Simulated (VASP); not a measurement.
# ZrCd (P4/nmm) in VASP: notebook, part 2 of 2

VASP 6.6.1.

**3. Single point, PBEsol**

This run uses another cell than the first one, of 21.09 Å³/atom.

The input, INCAR:

```
PREC = Accurate
ENCUT = 630
EDIFF = 1E-6
ISMEAR = -1
SIGMA = 0.1
LREAL = F
LASPH = T
NELM = 120
ALGO = Normal
ISIF = 2
LWAVE = F
LCHARG = F
GGA = PS
NBANDS = 40
GGA_COMPAT = F
```

The input, KPOINTS:

```
Automatic mesh
0
Gamma
  7 7 3
```

The input, POSCAR:

```
ZrCd
1.0
    3.0772909526      0.0000000000      0.0000000000
    0.0000000000      3.0772909526      0.0000000000
    0.0000000000      0.0000000000      8.9084401386
Zr Cd
2 2
Direct
    0.0000000000      0.5000000000      0.8727649111
    0.5000000000      0.0000000000      0.1272350889
    0.0000000000      0.5000000000      0.3811620385
    0.5000000000      0.0000000000      0.6188379615
```

Potentials or basis: VASP PAW PBE potentials, release 64 (Zr_sv, Cd_sv_GW).

The run is started by

```bash
> cat potpaw_PBE.64/Zr_sv/POTCAR potpaw_PBE.64/Cd_sv_GW/POTCAR > POTCAR
> mpirun -np 1 vasp_std > vasp.out
```

OUTCAR:

```text
PREC = Accurate
   ENCUT = 630
   EDIFF = 1E-6
   ISMEAR = -1
   LREAL = F
   LASPH = T
   NELM = 120
   ISIF = 2
   GGA = PS

 ion  position               nearest neighbor table
   1  0.000  0.500  0.873-   4 3.14   4 3.14   4 3.14   4 3.14   2 3.14   2 3.14   2 3.14   2 3.14

   2  0.500  0.000  0.127-   3 3.14   3 3.14   3 3.14   3 3.14   1 3.14   1 3.14   1 3.14   1 3.14

   3  0.000  0.500  0.381-   2 3.14   2 3.14   2 3.14   2 3.14
   4  0.500  0.000  0.619-   1 3.14   1 3.14   1 3.14   1 3.14

  LATTYP: Found a simple tetragonal cell.
 ALAT       =     3.0772909526
 C/A-ratio  =     2.8948969323

  Lattice vectors:

 A1 = (   3.0772909526,   0.0000000000,   0.0000000000)
 A2 = (   0.0000000000,   3.0772909526,   0.0000000000)
 A3 = (   0.0000000000,   0.0000000000,   8.9084401386)

Analysis of symmetry for initial positions (statically):
=====================================================================
 Subroutine PRICEL returns:
 Original cell was already a primitive cell.
[... 167 lines left out ...]
  free energy    TOTEN  =       -21.31986323 eV

  energy without entropy =      -21.22146258  energy(sigma->0) =      -21.27066291

 E-fermi :   8.1720     XC(G=0): -11.6677

 val. band max:        8.1695033441   @ k =   0.4286   0.1429   0.3333
 cond. band min:       8.2236392129   @ k =   0.4286   0.0000   0.0000
 fundamental gap:      0.0541358688
 Fermi energy:         8.1719667156

 k-point     1 :       0.0000    0.0000    0.0000
  band No.  band energies     occupation
      1     -94.6267      2.00000
      2     -94.6236      2.00000
      3     -55.6968      2.00000
      4     -55.6840      2.00000
      5     -55.6840      2.00000
      6     -55.6727      2.00000
[... 849 lines left out ...]
     39      12.4892      0.00000
     40      12.6966      0.00000

------------------------ aborting loop because EDIFF is reached ----------------------------------------

  FORCE on cell =-STRESS in cart. coord.  units (eV):
  Direction    XX          YY          ZZ          XY          YZ          ZX
  --------------------------------------------------------------------------------------
  -------------------------------------------------------------------------------------
  Total       -0.0282573     -0.0282573     -0.0408569      0.0000000      0.0000000      0.0000000
  in kB       -0.5366640     -0.5366640     -0.7759558      0.0000000      0.0000000      0.0000000
  external PRESSURE =      -0.6164279 kB  Pullay stress =       0.0000000 kB

 VOLUME and BASIS-vectors are now :
 -----------------------------------------------------------------------------
  energy-cutoff  :      630.00
  volume of cell :       84.36
      direct lattice vectors                 reciprocal lattice vectors
     3.077290953  0.000000000  0.000000000     0.324961148  0.000000000  0.000000000
     0.000000000  3.077290953  0.000000000     0.000000000  0.324961148  0.000000000
     0.000000000  0.000000000  8.908440139     0.000000000  0.000000000  0.112253098

 POSITION                                       TOTAL-FORCE (eV/Angst)
 -----------------------------------------------------------------------------------
      0.00000      1.53865      7.77497         0.000000      0.000000     -0.002284
      1.53865      0.00000      1.13347         0.000000      0.000000      0.002284
      0.00000      1.53865      3.39556        -0.000000      0.000000      0.002956
      1.53865      0.00000      5.51288         0.000000      0.000000     -0.002956
 -----------------------------------------------------------------------------------
    total drift:                                0.000000      0.000000      0.000000

  FREE ENERGIE OF THE ION-ELECTRON SYSTEM (eV)
  ---------------------------------------------------
  free  energy   TOTEN  =       -21.3198632309 eV

  energy  without entropy=      -21.2214625825  energy(sigma->0) =      -21.27066291
```

OSZICAR:

```text
N       E                     dE             d eps       ncg     rms          rms(c)
DAV:   1     0.153232688360E+04    0.15323E+04   -0.39046E+04  1696   0.232E+03
DAV:   2     0.161712500299E+03   -0.13706E+04   -0.12912E+04  1608   0.884E+02
DAV:   3    -0.865921813212E+01   -0.17037E+03   -0.16128E+03  2648   0.352E+02
DAV:   4    -0.223762210145E+02   -0.13717E+02   -0.13495E+02  2624   0.111E+02
DAV:   5    -0.235357825181E+02   -0.11596E+01   -0.11584E+01  2664   0.286E+01    0.370E+01
DAV:   6    -0.215314434713E+02    0.20043E+01   -0.72631E+00  2808   0.331E+01    0.308E+01
DAV:   7    -0.213408582070E+02    0.19059E+00   -0.11577E+00  2480   0.105E+01    0.111E+01
DAV:   8    -0.213238885781E+02    0.16970E-01   -0.24153E-01  2912   0.335E+00    0.263E+00
DAV:   9    -0.213201915211E+02    0.36971E-02   -0.36397E-02  2608   0.153E+00    0.743E-01
DAV:  10    -0.213199041457E+02    0.28738E-03   -0.40063E-03  2992   0.690E-01    0.108E-01
DAV:  11    -0.213198631894E+02    0.40956E-04   -0.31447E-04  2792   0.226E-01    0.229E-02
DAV:  12    -0.213198634877E+02   -0.29832E-06   -0.21093E-05  2136   0.496E-02    0.113E-02
DAV:  13    -0.213198632309E+02    0.25685E-06   -0.37005E-06  1776   0.189E-02
   1 F= -.21319863E+02 E0= -.21270663E+02  d E =-.984006E-01
```

stdout:

```text
POSCAR found type information on POSCAR ZrCd
 POSCAR found :  2 types and       4 ions
 scaLAPACK will be used
 -----------------------------------------------------------------------------
|                                                                             |
|                                                                             |
|     You enforced a specific xc type in the INCAR file but a different       |
|     I HOPE YOU KNOW WHAT YOU ARE DOING!                                     |
|                                                                             |
 -----------------------------------------------------------------------------

 LDA part: xc-table for (Slater+PW92), standard interpolation
 POSCAR, INCAR and KPOINTS ok, starting setup
 FFT: planning ... GRIDC
 FFT: planning ... GRID_SOFT
 FFT: planning ... GRID
 WAVECAR not read
 entering main loop
```

Wall time 54 s (1 thread of AMD EPYC 9R45 (Zen 5), shared host); peak memory 0.26 GiB.

Results:

* Free energy: -21.3199 eV
* Pressure: -0.1 GPa
* Band gap on the k mesh: zero (bands 32 and 33 overlap by 0.36 eV)

Forces in eV/Å, atoms in the order of the input:
```
Zr   0.000  0.000 -0.002
Zr   0.000  0.000  0.002
Cd   0.000  0.000  0.003
Cd   0.000  0.000 -0.003
```

Caveat: the PAW data sets were made with another functional, which shifts forces and pressure a little.

The gap in the log of VASP goes by the Fermi energy; the results here count the filled bands.